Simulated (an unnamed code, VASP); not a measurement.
# AlAs: VASP beside the unnamed code, part 2 of 2

Wanted: the spread between two codes on one cell, functional and k mesh. The cell is taken from a series of runs on this material, whose earlier steps may have relaxed, scaled, displaced or heated it; both programs get it as it stands.

VASP 6.6.1 and the unnamed code.

So far: Set-up; the unnamed code: relaxation of cell and atoms, PBE with D3(BJ); VASP: relaxation of cell and atoms, PBE with D3(BJ); Differences.

## Step 5: VASP: relaxation of cell and atoms, BLYP with D3(BJ)

Level of this step: BLYP with D3(BJ); plane waves and PAW (Al, As) (VASP).

The relaxed volume is the usual yardstick between codes: in a stiff, nearly cubic crystal its relative difference is about their pressure difference at one cell divided by the bulk modulus.

Input file INCAR:

```
SYSTEM = AlAs
PREC = Accurate
ENCUT = 500
EDIFF = 1E-07
NELM = 120
ISMEAR = 0
SIGMA = 0.02
LREAL = .FALSE.
ALGO = Normal
GGA = B5
ALDAX = 1
AGGAX = 1
AGGAC = 1
ALDAC = 0
IVDW = 12
VDW_S6 = 1
VDW_S8 = 2.6996
VDW_A1 = 0.4298
VDW_A2 = 4.2359
NBANDS = 10
LORBIT = 11
LWAVE = .FALSE.
LCHARG = .FALSE.
ISIF = 3
IBRION = 2
NSW = 80
EDIFFG = -0.005
LASPH = .TRUE.
GGA_COMPAT = .FALSE.
NELMIN = 4
EFERMI = MIDGAP
```

Input file POSCAR:

```
AlAs
1.0
    0.0000000000      2.8304000000      2.8304000000
    2.8304000000      0.0000000000      2.8304000000
    2.8304000000      2.8304000000      0.0000000000
Al As
1 1
Direct
    0.0000000000      0.0000000000      0.0000000000
    0.2500000000      0.2500000000      0.2500000000
```

Input file KPOINTS:

```
Automatic mesh
0
Gamma
8 8 8
0 0 0
```

The projector-augmented-wave data sets are Al and As (PBE family, release 64).

Command:

```console
> mpirun -np 1 vasp_std
```

Numbers of over 12 decimals in the logs are rounded to 6 here.

The program printed:

```text
[banner, memory and clock lines left out]
running    1 mpi-ranks, on    1 nodes
[...]
|                                                                             |
|               ----> ADVICE to this user running VASP <----                  |
|                                                                             |
|     You enforced a specific xc type in the INCAR file but a different       |
|     [... a line on the potential file left out ...]
|     I HOPE YOU KNOW WHAT YOU ARE DOING!                                     |
|                                                                             |

 LDA part: xc-table for (Slater(with rela. corr.)+VWN5), standard interpolation
 POSCAR, INCAR and KPOINTS ok, starting setup
[...]
entering main loop
       N       E                     dE             d eps       ncg     rms          rms(c)
DAV:   1     0.148960899867E+02    0.14896E+02   -0.28664E+03   588   0.579E+02
DAV:   2    -0.744274317955E+01   -0.22339E+02   -0.21442E+02   718   0.884E+01
[...]
DAV:   4    -0.809028269529E+01    0.75521E-05   -0.22215E-05   620   0.252E-02    0.121E-02
DAV:   5    -0.809028169950E+01    0.99579E-06   -0.31217E-06   676   0.950E-03    0.607E-03
DAV:   6    -0.809028175793E+01   -0.58426E-07   -0.11825E-07   582   0.243E-03
   2 F= -.95440483E+01 E0= -.95440483E+01  d E =-.193481E-03
 trial-energy change:   -0.000193  1 .order   -0.000190   -0.000788    0.000408
 step:   0.6627(harm=  0.6587)  dis= 0.00000  next Energy=    -9.544117 (dE=-0.262E-03)
[...]
N       E                     dE             d eps       ncg     rms          rms(c)
DAV:   1    -0.809460221884E+01   -0.43205E-02   -0.19048E-03   630   0.207E-01    0.420E-02
DAV:   2    -0.809454062095E+01    0.61598E-04   -0.11860E-04   624   0.539E-02    0.200E-02
DAV:   3    -0.809452436023E+01    0.16261E-04   -0.54701E-05   628   0.319E-02    0.810E-03
DAV:   4    -0.809452300065E+01    0.13596E-05   -0.25290E-06   620   0.852E-03    0.401E-03
DAV:   5    -0.809452261944E+01    0.38121E-06   -0.35200E-07   632   0.319E-03    0.203E-03
DAV:   6    -0.809452261171E+01    0.77205E-08   -0.12461E-08   308   0.818E-04
   3 F= -.95441163E+01 E0= -.95441163E+01  d E =-.261528E-03
[...]
reached required accuracy - stopping structural energy minimisation
```

OUTCAR, selected parts (step 5):

```text
 Edisp (eV)   -1.45377

 Edisp (eV)   -1.44959

  Total      -0.00035    -0.00035    -0.00035    -0.00000    -0.00000     0.00000
  in kB      -0.01229    -0.01229    -0.01229    -0.00000    -0.00000     0.00000
  external pressure =       -0.01 kB  Pullay stress =        0.00 kB

 POSITION                                       TOTAL-FORCE (eV/Angst)
 -----------------------------------------------------------------------------------
      0.00000      0.00000      0.00000         0.000000      0.000000      0.000000
      1.41284      1.41284      1.41284        -0.000000      0.000000     -0.000000
 -----------------------------------------------------------------------------------
    total drift:                               -0.000000     -0.000000     -0.000000

  FREE ENERGIE OF THE ION-ELECTRON SYSTEM (eV)
  ---------------------------------------------------
  free  energy   TOTEN  =        -9.5441163134 eV

  energy  without entropy=       -9.5441163134  energy(sigma->0) =       -9.54411631

[... 2 parts as in an earlier step ...]

[... 2 further parts left out ...]
[key lines of the parts left out:]
E-fermi :   5.1852
```

## Step 6: unnamed code: relaxation of cell and atoms, BLYP with D3(BJ)

The same cell, functional (in two slightly different forms), mesh and smearing now go to the unnamed code, which takes its cutoff from its data sets.

The cell is taken from a series of runs on this material, whose earlier steps may have relaxed, scaled, displaced or heated it; both programs get it as it stands.

Input file input.yaml:

```yaml
crystal:
  lattice:
    - [0.0, 2.8304, 2.8304]
    - [2.8304, 0.0, 2.8304]
    - [2.8304, 2.8304, 0.0]
  atoms:
    - { symbol: Al, position: [0.0, 0.0, 0.0] }
    - { symbol: As, position: [0.25, 0.25, 0.25] }
kpoints:
  mp_grid: { grid: [8, 8, 8] }
hamiltonian:
  xc: blyp
  dispersion: d3bj
scf:
  occupations: { method: gaussian, width: 0.02 }
output:
  forces: true
  stress: true
  eigenvalues: true
relax:
  adjacent_minimum: "off"
  f_tol: 0.005
  max_steps: 60
  cell: { stress_tol: 0.03 }
```

Command:

```console
> dft run input.yaml --threads 4 --pin off --max-ram 8192MiB --backend cpu --events-out ev --progress --plain --runs-dir out
```

The program printed:

```text
[...]
Crystal: 2 atoms, lattice volume = 45.350 Å³
Basis set: ecut = 420 eV, 893 PW (Γ), exchange–correlation on 54×54×54 points (8 copies of the dense FFT grid, shifted against one another)
Bands: 13, of which v1, the nominal top of the filled ones, is band 9 counted from 1 (8 counted from 0)
Symmetry: 24 space group operations
[...]
k-points: 29 of 512 (time reversal used)
[...]
k-point 28: bands = [... 5 lower, -3.0564, 1.8090, 3.7733, 4.1404, 11.4238, 12.6052, 12.7637, 13.1376]
--- Relaxed structure (3 steps of the walk, 3 accepted, 1 SCFs on fresh bases) ---
[...]
cell:  # Å, volume = 44.8443 Å³
    - [0, 2.819847, 2.819847]
    - [2.819847, 0, 2.819847]
    - [2.819847, 2.819847, 0]
  atoms:
    - { symbol: Al, position: [0, 0, 0] }
    - { symbol: As, position: [0.25, 0.25, 0.25] }
[key lines of the parts left out:]
SCF converged after 5 iterations
Free energy (F): -5410.078134 eV
Fermi energy:    7.727895 eV
P = ⅓ Tr σ = -0.0017 GPa (-0.017 kbar)
```

Elapsed: 2.7 s, on 4 threads of Arm Neoverse V1, shared host; peak memory 0.33 GiB.

## Step 7: Side by side

What differs besides the data sets and the points named for the pairs above, as far as they apply: the data sets hold 18 valence electrons in the unnamed code (on its default PAW (the set named soft_2) files) and 8 in VASP; the unnamed code makes its cores anew for this functional, VASP keeps those of its PBE data sets; VASP's log shows a relativistic correction to its local exchange, the unnamed code's none. Total energies have different zeros and are not compared.

Both answers:

```tsv
quantity	unnamed code	VASP	difference
volume (Å³)	44.84	45.12	-0.62 %
edge a after relaxation, in the typed setting (Å)	3.988	3.996	-0.21 %
```

## Step 8: Results

```yaml
difference_in_volume_relaxation_of_cell_and_atoms_pbe_with_d3_bj: -0.26 %
difference_in_volume_relaxation_of_cell_and_atoms_blyp_with_d3_bj: -0.62 %
```

**Reading.** The difference in volume is -0.62 % (relaxation of cell and atoms, BLYP with D3(BJ)), within the 1.2 % picked in this series as the mark of a large difference, as far as the stopping tolerances let one tell. The data sets hold unlike numbers of valence electrons (18 in the unnamed code and 8 in VASP), so part of the differences may come from the potentials. 2 further pairs of this series are not shown here. Such differences can come from data sets, numerical settings and the points named under the comparisons, not from the functional's error against experiment.

[Lines on the potential files, build, host, timing and source positions are cut from VASP's logs without a mark.]

[Logs are printed without paths, hosts, clocks, repeated set-up lines and the standing remarks that a program may print on its own settings, such as how far it seeks lower states.]

[Hosts, paths, dates, database ids (printed as entryN), source tags and the programs' standing remarks are cut or masked in the printed files.]

[VASP runs that did not converge can be left out without a line of their own.]
